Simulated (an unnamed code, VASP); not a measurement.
# CsAu in two plane-wave programs

One calculation is typed for both programs; each brings its own data sets and cutoff. How far apart do they land? The cell is taken from a series of VASP runs on this material, whose earlier steps may have relaxed, scaled or displaced it; both programs get it as it stands.

Calculated with the unnamed code; plane waves, with VASP 6.6.1 beside it; relaxation of cell and atoms at r2SCAN.

## Step 1: Set-up

It takes space group Pm-3m (No. 221, cubic). The conventional cell has a = 4.300 Å, b = 4.300 Å, c = 4.300 Å, α = 90.00°, β = 90.00°, γ = 90.00°. Au has 8 Cs at 3.72 Å nearest. Nearest to Cs lie 8 Au at 3.72 Å. Farther neighbours are not listed.

## Step 2: VASP: relaxation of cell and atoms, r2SCAN

The relaxed volume is the usual yardstick between codes: its relative difference is about their pressure difference at one cell divided by the bulk modulus.

Lines of VASP's logs that name or quote its potential files are left out.

INCAR

```
SYSTEM = CsAu
PREC = Accurate
ENCUT = 450
EDIFF = 1E-06
NELM = 100
ISMEAR = 1
SIGMA = 0.15
LREAL = .FALSE.
ALGO = Normal
METAGGA = R2SCAN
LASPH = .TRUE.
NBANDS = 16
LORBIT = 11
LWAVE = .FALSE.
LCHARG = .FALSE.
KPAR = 4
IBRION = 2
NSW = 50
ISIF = 3
EDIFFG = -0.006
```

POSCAR

```
CsAu
1.0
    4.3001611578      0.0000000000      0.0000000000
    0.0000000000      4.3001611578      0.0000000000
    0.0000000000      0.0000000000      4.3001611578
Au Cs
1 1
Direct
    0.0000000000      0.0000000000      0.0000000000
    0.5000000000      0.5000000000      0.5000000000
```

KPOINTS

```
Automatic mesh
0
Gamma
10 10 10
0 0 0
```

PAW data sets: Au and Cs_sv (PBE family, release 64).

Started as:

```console
mpirun -np 4 vasp_std
```

Numbers of over 12 decimals in the logs are rounded to 6 here.

Log:

```text
[banner, memory and clock lines left out]
running    4 mpi-ranks, on    1 nodes
 distrk:  each k-point on    1 cores,    4 groups
 distr:  one band on    1 cores,    1 groups

 POSCAR found type information on POSCAR AuCs
 POSCAR found :  2 types and       2 ions
|                                                                             |
|               ----> ADVICE to this user running VASP <----                  |
|                                                                             |
|     You enforced a specific xc type in the INCAR file but a different       |
|     [... a line on the potential file left out ...]
|     I HOPE YOU KNOW WHAT YOU ARE DOING!                                     |
|                                                                             |

 LDA part: xc-table for (None), standard interpolation
 POSCAR, INCAR and KPOINTS ok, starting setup
 FFT: planning ... GRIDC
 FFT: planning ... GRID_SOFT
 FFT: planning ... GRID
 WAVECAR not read
 entering main loop
       N       E                     dE             d eps       ncg     rms          rms(c)
DAV:   1     0.298827720552E+02    0.29883E+02   -0.81981E+03  1816   0.958E+02
DAV:   2    -0.772919563401E+02   -0.10717E+03   -0.10111E+03  2352   0.194E+02
DAV:   3    -0.823999681690E+02   -0.51080E+01   -0.50992E+01  2240   0.451E+01
DAV:   4    -0.824378979462E+02   -0.37930E-01   -0.37927E-01  2224   0.424E+00
DAV:   5    -0.824382750218E+02   -0.37708E-03   -0.37707E-03  2296   0.420E-01    0.311E+00
DAV:   6    -0.764180603347E+02    0.60202E+01   -0.29601E+00  1888   0.129E+01    0.241E+00
DAV:   7    -0.763593651087E+02    0.58695E-01   -0.13472E-01  2312   0.247E+00    0.105E+00
DAV:   8    -0.763500105076E+02    0.93546E-02   -0.28293E-01  2192   0.318E+00    0.880E-01
DAV:   9    -0.763426073047E+02    0.74032E-02   -0.33451E-02  1856   0.130E+00    0.246E-01
DAV:  10    -0.763441190219E+02   -0.15117E-02   -0.26740E-02  2048   0.109E+00    0.384E-01
DAV:  11    -0.763424002074E+02    0.17188E-02   -0.77371E-03  1896   0.564E-01    0.294E-02
DAV:  12    -0.763424247633E+02   -0.24556E-04   -0.16490E-04  2096   0.683E-02    0.715E-03
DAV:  13    -0.763424251243E+02   -0.36093E-06   -0.20493E-06  2040   0.111E-02
   1 F= -.76342425E+02 E0= -.76342428E+02  d E =-.763424E+02
[...]
2 F= -.76342814E+02 E0= -.76342817E+02  d E =-.389058E-03
[...]
3 F= -.76342990E+02 E0= -.76342993E+02  d E =-.564959E-03
 curvature:  -2.86 expect dE=-0.299E-03 dE for cont linesearch -0.299E-03
 ZBRENT: interpolating
 opt :   2.8780  next Energy=   -76.343096 (dE=-0.671E-03)
 bond charge predicted
       N       E                     dE             d eps       ncg     rms          rms(c)
DAV:   1    -0.763489617692E+02   -0.59717E-02   -0.11322E-01  1792   0.253E+00    0.516E-01
DAV:   2    -0.763434341906E+02    0.55276E-02   -0.19578E-02  1808   0.941E-01    0.143E-01
DAV:   3    -0.763432062651E+02    0.22793E-03   -0.69440E-04  1872   0.169E-01    0.103E-01
DAV:   4    -0.763431092711E+02    0.96994E-04   -0.32562E-04  1992   0.906E-02    0.135E-02
DAV:   5    -0.763431051303E+02    0.41408E-05   -0.30391E-05  1904   0.398E-02    0.141E-02
DAV:   6    -0.763431023025E+02    0.28278E-05   -0.36179E-06  1952   0.130E-02    0.224E-03
DAV:   7    -0.763431027300E+02   -0.42752E-06   -0.37627E-07   984   0.408E-03
   4 F= -.76343103E+02 E0= -.76343106E+02  d E =-.677606E-03
 curvature:  -1.01 expect dE=-0.726E-06 dE for cont linesearch -0.726E-06
 trial: gam= 0.00000 g(F)=  0.318E-67 g(S)=  0.718E-06 ort =-0.156E-04 (trialstep = 0.138E+01)
 search vector abs. value=  0.718E-06
 reached required accuracy - stopping structural energy minimisation
```

From OUTCAR (step 2):

```text
ion  position               nearest neighbor table
   1  0.000  0.000  0.000-
   2  0.500  0.500  0.500-

  LATTYP: Found a simple cubic cell.
 ALAT       =     4.3001611578

 Subroutine GETGRP returns: Found 48 space group operations
 (whereof 48 operations were pure point group operations)

The static configuration has the point symmetry O_h .

 Found     56 irreducible k-points:

   k-points           NKPTS =     56   k-points in BZ     NKDIM =     56   number of bands    NBANDS=     16

   dimension x,y,z NGX =    30 NGY =   30 NGZ =   30
   dimension x,y,z NGXF=    60 NGYF=   60 NGZF=   60

   ENCUT  =  450.0 eV  33.07 Ry    5.75 a.u.   7.44  7.44  7.44*2*pi/ulx,y,z

   NELECT =      20.0000    total number of electrons

 k-points in reciprocal lattice and weights: Automatic mesh
   0.00000000  0.00000000  0.00000000       0.001
   0.10000000  0.00000000  0.00000000       0.006
   0.20000000  0.00000000  0.00000000       0.006
   0.30000000  0.00000000  0.00000000       0.006
   0.40000000  0.00000000  0.00000000       0.006
   0.50000000  0.00000000  0.00000000       0.003
   0.10000000  0.10000000  0.00000000       0.012
   0.20000000  0.10000000  0.00000000       0.024
   0.30000000  0.10000000  0.00000000       0.024
[...]
0.50000000  0.50000000  0.40000000       0.006
   0.50000000  0.50000000  0.50000000       0.001

 average (electrostatic) potential at core
       1 -75.1278       2 -54.7987

 E-fermi :   1.8692

 k-point     1 :       0.0000    0.0000    0.0000
  band No.  band energies     occupation
    ...
      6      -0.8093      2.00000
      7      -0.8093      2.00000
      8      -0.4106      2.00000
      9      -0.4106      2.00000
     10      -0.4106      2.00000
     11       6.0962      0.00000
     12       6.0962      0.00000
     13       8.6755      0.00000
     14       8.6755      0.00000
     15       8.6755      0.00000
    ...

 k-point     2 :       0.1000    0.0000    0.0000
  band No.  band energies     occupation
    ...
      6      -0.8006      2.00000
      7      -0.7686      2.00000
      8      -0.4096      2.00000
      9      -0.4096      2.00000
     10      -0.4075      2.00000
     11       6.0493      0.00000
     12       6.0955      0.00000
     13       8.2559      0.00000
     14       8.3010      0.00000
     15       8.3010      0.00000
    ...

 k-point     3 :       0.2000    0.0000    0.0000
  band No.  band energies     occupation
    ...
      6      -0.7340      2.00000
      7      -0.6329      2.00000
      8      -0.4064      2.00000
      9      -0.4064      2.00000
     10      -0.3994      2.00000
     11       5.5249      0.00000
     12       6.0935      0.00000
     13       7.6507      0.00000
     14       7.6507      0.00000
     15       8.1678      0.00000
    ...

  Total        0.0031492      0.0031492      0.0031492      0.0000000      0.0000000     -0.0000000
  in kB        0.0643697      0.0643697      0.0643697      0.0000000      0.0000000     -0.0000000
  external PRESSURE =       0.0643697 kB  Pullay stress =       0.0000000 kB

  energy-cutoff  :      450.00
  volume of cell :       78.39
      direct lattice vectors                 reciprocal lattice vectors
     4.279678126 -0.000000000  0.000000000     0.233662432  0.000000000  0.000000000
    -0.000000000  4.279678126 -0.000000000     0.000000000  0.233662432  0.000000000
    -0.000000000 -0.000000000  4.279678126     0.000000000  0.000000000  0.233662432

 POSITION                                       TOTAL-FORCE (eV/Angst)
 -----------------------------------------------------------------------------------
      0.00000      0.00000      0.00000        -0.000000      0.000000      0.000000
      2.13984      2.13984      2.13984         0.000000     -0.000000      0.000000
 -----------------------------------------------------------------------------------
    total drift:                               -0.000000     -0.000000     -0.000000

  FREE ENERGIE OF THE ION-ELECTRON SYSTEM (eV)
  ---------------------------------------------------
  free  energy   TOTEN  =       -76.3431027300 eV

  energy  without entropy=      -76.3431123216  energy(sigma->0) =      -76.34310593

 reached required accuracy - stopping structural energy minimisation

 total charge
# of ion       s       p       d       tot
------------------------------------------
    1        0.844   0.015   8.829   9.688
    2        1.860   4.691   0.043   6.594
--------------------------------------------------
tot          2.704   4.707   8.872  16.282

[... 3 further parts left out ...]
```

Methfessel-Paxton smearing is not meant for a cell with a gap.

## Step 3: unnamed code: relaxation of cell and atoms, r2SCAN

The unnamed code runs on its default PAW (the set named soft_2) files.

The same cell, functional, mesh and smearing now go to the unnamed code, which takes its cutoff from its data sets.

input.yaml

```yaml
crystal:
  lattice:
    - [4.3001611578, 0.0, 0.0]
    - [0.0, 4.3001611578, 0.0]
    - [0.0, 0.0, 4.3001611578]
  atoms:
    - { symbol: Au, position: [0.0, 0.0, 0.0] }
    - { symbol: Cs, position: [0.5, 0.5, 0.5] }
hamiltonian:
  xc: r2scan
  pseudopotentials: { kind: paw }
kpoints:
  mp_grid: { grid: [10, 10, 10] }
scf:
  occupations: { method: methfessel_paxton, width: 0.15 }
relax:
  f_tol: 0.01
  max_steps: 60
  cell: { stress_tol: 0.05 }
output:
  forces: true
  stress: true
```

Started as:

```console
dft run input.yaml --threads 4 --pin off --max-ram 9216MiB --backend cpu --events-out ev --progress --plain --runs-dir out
```

Log:

```text
Engine: dft, aarch64-unknown-linux-gnu
Pseudopotentials: kind: paw
Pseudopotential: Au, paw, valence charge 19, recommended cutoff 500 eV (meta_gga), Au.paw
Pseudopotential: Cs, paw, valence charge 9, recommended cutoff 500 eV (meta_gga), Cs.paw
Functional definition: r2SCAN
  parameter k0 = 0.174
  parameter k1 = 0.065
  parameter a1 = 4.9479
  exchange = r2scan_x(k0 = k0, k1 = k1, a1 = a1)
  correlation = r2scan_c
Crystal: 2 atoms, lattice volume = 79.516 Å³
Basis set: ecut = 500 eV, 2007 PW (Γ), exchange–correlation on 128×128×128 points (64 copies of the dense FFT grid, shifted against one another)
Bands: 18, of which v1, the nominal top of the filled ones, is band 14 counted from 1 (13 counted from 0)
Symmetry: 48 space group operations
Space group: Pm-3m (ITA 221), of the structure as read, at distance tolerance 4.3e-5 Å
k-points: 56 of 1000
Non-local potential: Au, projectors of the file, l = 0: 3, l = 1: 2, l = 2: 2, l = 3: 1
Non-local potential: Cs, projectors of the file, l = 0: 3, l = 1: 2, l = 2: 2, l = 3: 2
PAW form: soft (Blöchl's): semilocal exchange-correlation on the pseudo side does not see the compensation charge
PAW frozen core: Au, regenerated for the run's functional (the file was generated under x = pbe(κ = 0.804, μ = 0.219515), c = pbe(β = 0.066725))
PAW frozen core: Cs, regenerated for the run's functional (the file was generated under x = pbe(κ = 0.804, μ = 0.219515), c = pbe(β = 0.066725))
PAW one-centre angular grid: Au, 590 points (default); XC on 160 Gauss nodes
PAW one-centre angular grid: Cs, 302 points (default); XC on 160 Gauss nodes
Initial density: superposition of atomic densities (neutral atoms: chi_scale 0, normalization atom), corrected by the library's trained network
Initial wavefunctions: pseudopotential atomic-orbital guess
Functional: x = r2scan, c = r2scan; τ floored in thin density (d = 2e-4 eV/Å³)
SCF iter   1: F=—  HF=-18850.149599 eV  |F-HF|=—  |Δ(HF+E_count)|=         —  Δρ=7.58e-3  dr2=7.36e-2  dr2_τ=2.40e-2  ethr=1.77e-3  ⟨swp⟩=5.8  Hψ=5098  notcnv=0
preconditioner: auto → Resta (q_TF=auto, 2.293 Å⁻¹)  ε∞=5.0  [insulator: Δε(μ)=1.434 eV  Ē_g=8.782 eV  σ=0.150 eV  W_gap=1.00  n_scr=18 (ndim 8)  ℏωp=17.7 eV  f_vac=0.000  D(μ)=-0.00/eV (n_scr^D=0)  ε∞_Penn≈5.0]
SCF iter   2: F=—  HF=-18850.151744 eV  |F-HF|=—  |Δ(HF+E_count)|=   2.14e-3  S|Δr|=    0.00e0  Δρ=2.31e-3  dr2=5.41e-3  dr2_τ=2.15e-3  ethr=2.63e-4  ⟨swp⟩=2.0  Hψ=1974  notcnv=0
SCF iter   3: F=—  HF=-18850.150998 eV  |F-HF|=—  |Δ(HF+E_count)|=   7.46e-4  S|Δr|=    0.00e0  Δρ=1.05e-3  dr2=1.01e-3  dr2_τ=8.66e-5  ethr=1.93e-5  ⟨swp⟩=2.7  Hψ=1526  notcnv=0
SCF iter   4: F=—  HF=-18850.150834 eV  |F-HF|=—  |Δ(HF+E_count)|=   1.64e-4  S|Δr|=    0.00e0  Δρ=2.02e-4  dr2=4.26e-5  dr2_τ=2.37e-6  ethr=3.59e-6  ⟨swp⟩=2.0  Hψ=1586  notcnv=0
SCF iter   5: F=—  HF=-18850.150847 eV  |F-HF|=—  |Δ(HF+E_count)|=   1.24e-5  S|Δr|=    0.00e0  Δρ=5.16e-5  dr2=2.15e-6  dr2_τ=1.14e-7  ethr=1.52e-7  ⟨swp⟩=2.1  Hψ=1580  notcnv=0
SCF iter   6: F=-18850.150848 eV  HF=-18850.150848 eV  |F-HF|=6.16e-8  |Δ(HF+E_count)|=   1.54e-6  S|Δr|=    0.00e0  Δρ=8.58e-6  dr2=6.96e-8  dr2_τ=6.87e-9  ethr=3.57e-10  ⟨swp⟩=3.9  Hψ=4590  notcnv=0
SCF 1 converged in 6 iterations: F = -18850.150848 eV  dr2 = 6.96e-8
  greatest PAW one-centre occupation: 1.002 electrons in one spin orbital (limit 2), on the Au atom at site 0 (counted from 0), in its partial waves of l = 0
relax step   1: F+E_penalty+E_count = -18850.15084813 eV  Δ(F+E_penalty+E_count) = +0.000e0 eV  max|allowed force component| = 9.861e-31 eV/Å  Δτ_max = 0.0000 Å  P = -0.240 GPa  Ω = 79.516 Å³  (6 SCF iters, dr2 threshold 1.00e-7 eV, accepted)
[...]
relax step   2: F+E_penalty+E_count = -18850.15152835 eV  Δ(F+E_penalty+E_count) = -6.802e-4 eV  max|allowed force component| = 3.451e-31 eV/Å  Δτ_max = 0.0000 Å  P = -0.157 GPa  Ω = 79.010 Å³  energy of the carried Pulay correction = +5.344e-5 eV  (5 SCF iters, dr2 threshold 1.44e-7 eV, accepted)
[...]
relax step   3: F+E_penalty+E_count = -18850.15207363 eV  Δ(F+E_penalty+E_count) = -5.453e-4 eV  max|allowed force component| = 7.231e-31 eV/Å  Δτ_max = 0.0000 Å  P = +0.006 GPa  Ω = 78.074 Å³  energy of the carried Pulay correction = +1.532e-4 eV  (6 SCF iters, dr2 threshold 6.13e-8 eV, accepted)
[...]
relax step   4: F+E_penalty+E_count = -18850.15192866 eV  Δ(F+E_penalty+E_count) = +1.450e-4 eV  max|allowed force component| = 5.259e-31 eV/Å  Δτ_max = 0.0000 Å  P = +0.004 GPa  Ω = 78.074 Å³  stress off target by 4.22e-3 GPa  SCF on the basis re-selected at this cell (its energy is not comparable with the rows above)  (6 SCF iters)
basis re-selected at this cell: Δ(F+E_penalty+E_count) = +1.450e-4 eV, ΔP = -0.002 GPa vs the last step (what re-selecting the basis moved, of the pressure what is left beyond the Pulay correction that the steps carried, after the strain that the cell walked since its last selection, with what the two solves' SCF thresholds leave and, on support functions, any second-order correction that the steps lacked; it is no m [...]
SCF converged after 6 iterations
Stability not checked: this state was not tested for a lower state beside it, because cold or Methfessel-Paxton smearing, or corrected tetrahedra, fill the levels in a way that the test cannot read (fill_not_monotonic; see scf.lower_state_search)
Free energy (F): -18850.151929 eV
Harris-Foulkes:  -18850.151929 eV  (|F-HF|=2.55e-11)
Internal energy: -18850.151929 eV  (E = F + TS)
E sigma→0 (E₀):  -18850.151929 eV
Fermi energy:    7.456529 eV
Step filling:    the computed levels leave a gap of 1.3180 eV = 8.8 smearing widths at the electron count; against every level under it full and every level over it empty, smearing changes F+E_penalty+E_count by +5.75e-10 meV and its σ→0 estimate by -5.11e-9 meV
--- Per-component energies (eV) ---
  E_band       = -480.772468
  E_kinetic    = 751.941150
  E_local      = -3328.219606  (includes V_loc(G=0)·N_el)
  E_nonlocal   = 103.684017
  E_hartree    = 1403.555587
  E_xc         = -381.272793
  E_vxc        = -446.768802  (∫ρ·V_xc dr)
  E_paw        = -14825.119677  (= ΣΔE_a)
  E_vpaw       = -397.342128  (= ΣTr[D̂ρ^β])
  E_aug_tail   = 0.000758  (compensation charges beyond the density's cutoff)
  E_vtau       = 28.820760  (kinetic-family band-sum trace: ∫τ·v_τ [+ j·A + Jᵃ·Aᵃ] dr)
  E_ewald      = -2574.594922
  E_core_change = -0.126444  (= ΣΔE_core)
  E_smearing   = 0.000000  (= −TS)
  E_closure    = 0.000000  (closes the sum)
  Σ components = -18850.151929   (vs F -18850.151929, Δ=0.00e0)
--- Forces (eV/Å), atoms counted from 1 ---
  atom   1  Au     0.00000000     0.00000000    -0.00000000
  atom   2  Cs     0.00000000    -0.00000000     0.00000000
  max |Σ_I F_I| component: 1.58e-30 eV/Å
--- Stress (GPa, compression-positive) ---
        0.004224      -0.000000       0.000000
       -0.000000       0.004224      -0.000000
       -0.000000      -0.000000       0.004224
  P = ⅓ Tr σ = 0.0042 GPa (0.042 kbar)
--- Relaxed structure (3 steps of the walk, 3 accepted, 1 SCFs on fresh bases) ---
  F+E_penalty+E_count = -18850.15192866 eV   max|allowed force component| = 5.259e-31 eV/Å   (the final SCF, on the basis selected at the relaxed cell)
  cell:  # Å, volume = 78.0738 Å³
    - [4.274005, 0, 0]
    - [0, 4.274005, 0.0]
    - [0, 0, 4.274005]
  atoms:
    - { symbol: Au, position: [0, 0, 0] }
    - { symbol: Cs, position: [0.5, 0.5, 0.5] }
```

Run time: 7.3 s. Hardware: 4 threads of Arm Neoverse V2, shared host; peak memory 0.54 GiB; 28 s of CPU time.

## Step 4: Differences

Known differences besides the potentials themselves: VASP keeps PBE cores, the unnamed code makes them for the functional; both relaxations stop at a tolerance, which leaves soft axes loose, and VASP keeps its plane-wave basis; the data sets hold 28 valence electrons in the unnamed code (default PAW (the set named soft_2) files) and 20 in VASP; the cutoff is 500 eV in the unnamed code and 450 eV in VASP; the unnamed code adds a Pulay correction to the stress that steers its cell, VASP none. Total energies have different zeros and are not compared.

The two programs side by side:

```
                                         quantity  unnamed  VASP  difference
                                      volume (Å³)   78.07  78.39     -0.40 %
edge a after relaxation, in the typed setting (Å)   4.274  4.280     -0.13 %
```

The walks stopped with 0.00 GPa left in the unnamed code and 0.01 GPa in VASP; each walk ends within a tolerance, so the volume difference is uncertain by about these residues over the bulk modulus, most in soft cells.

## Step 5: Summary of results

```
difference in volume (relaxation of cell and atoms, r2SCAN) : -0.40 %
```

**Reading.** The difference in volume is -0.40 % (relaxation of cell and atoms, r2SCAN), within the 1.2 % picked in this series as the mark of a large difference, as far as the stopping tolerances let one tell. 1 further run of this series is not shown here. How closely two codes agree says nothing of how well the functional describes the real material.

[Lines on the potential files, build, host, timing and source positions are cut from VASP's logs without a mark.]

[Logs are printed without paths, hosts, clocks, repeated set-up lines and the standing remarks that a program may print on its own settings, such as how far it seeks lower states.]

[Hosts, paths, dates, database ids (printed as entryN), source tags and the programs' standing remarks are cut or masked in the printed files.]
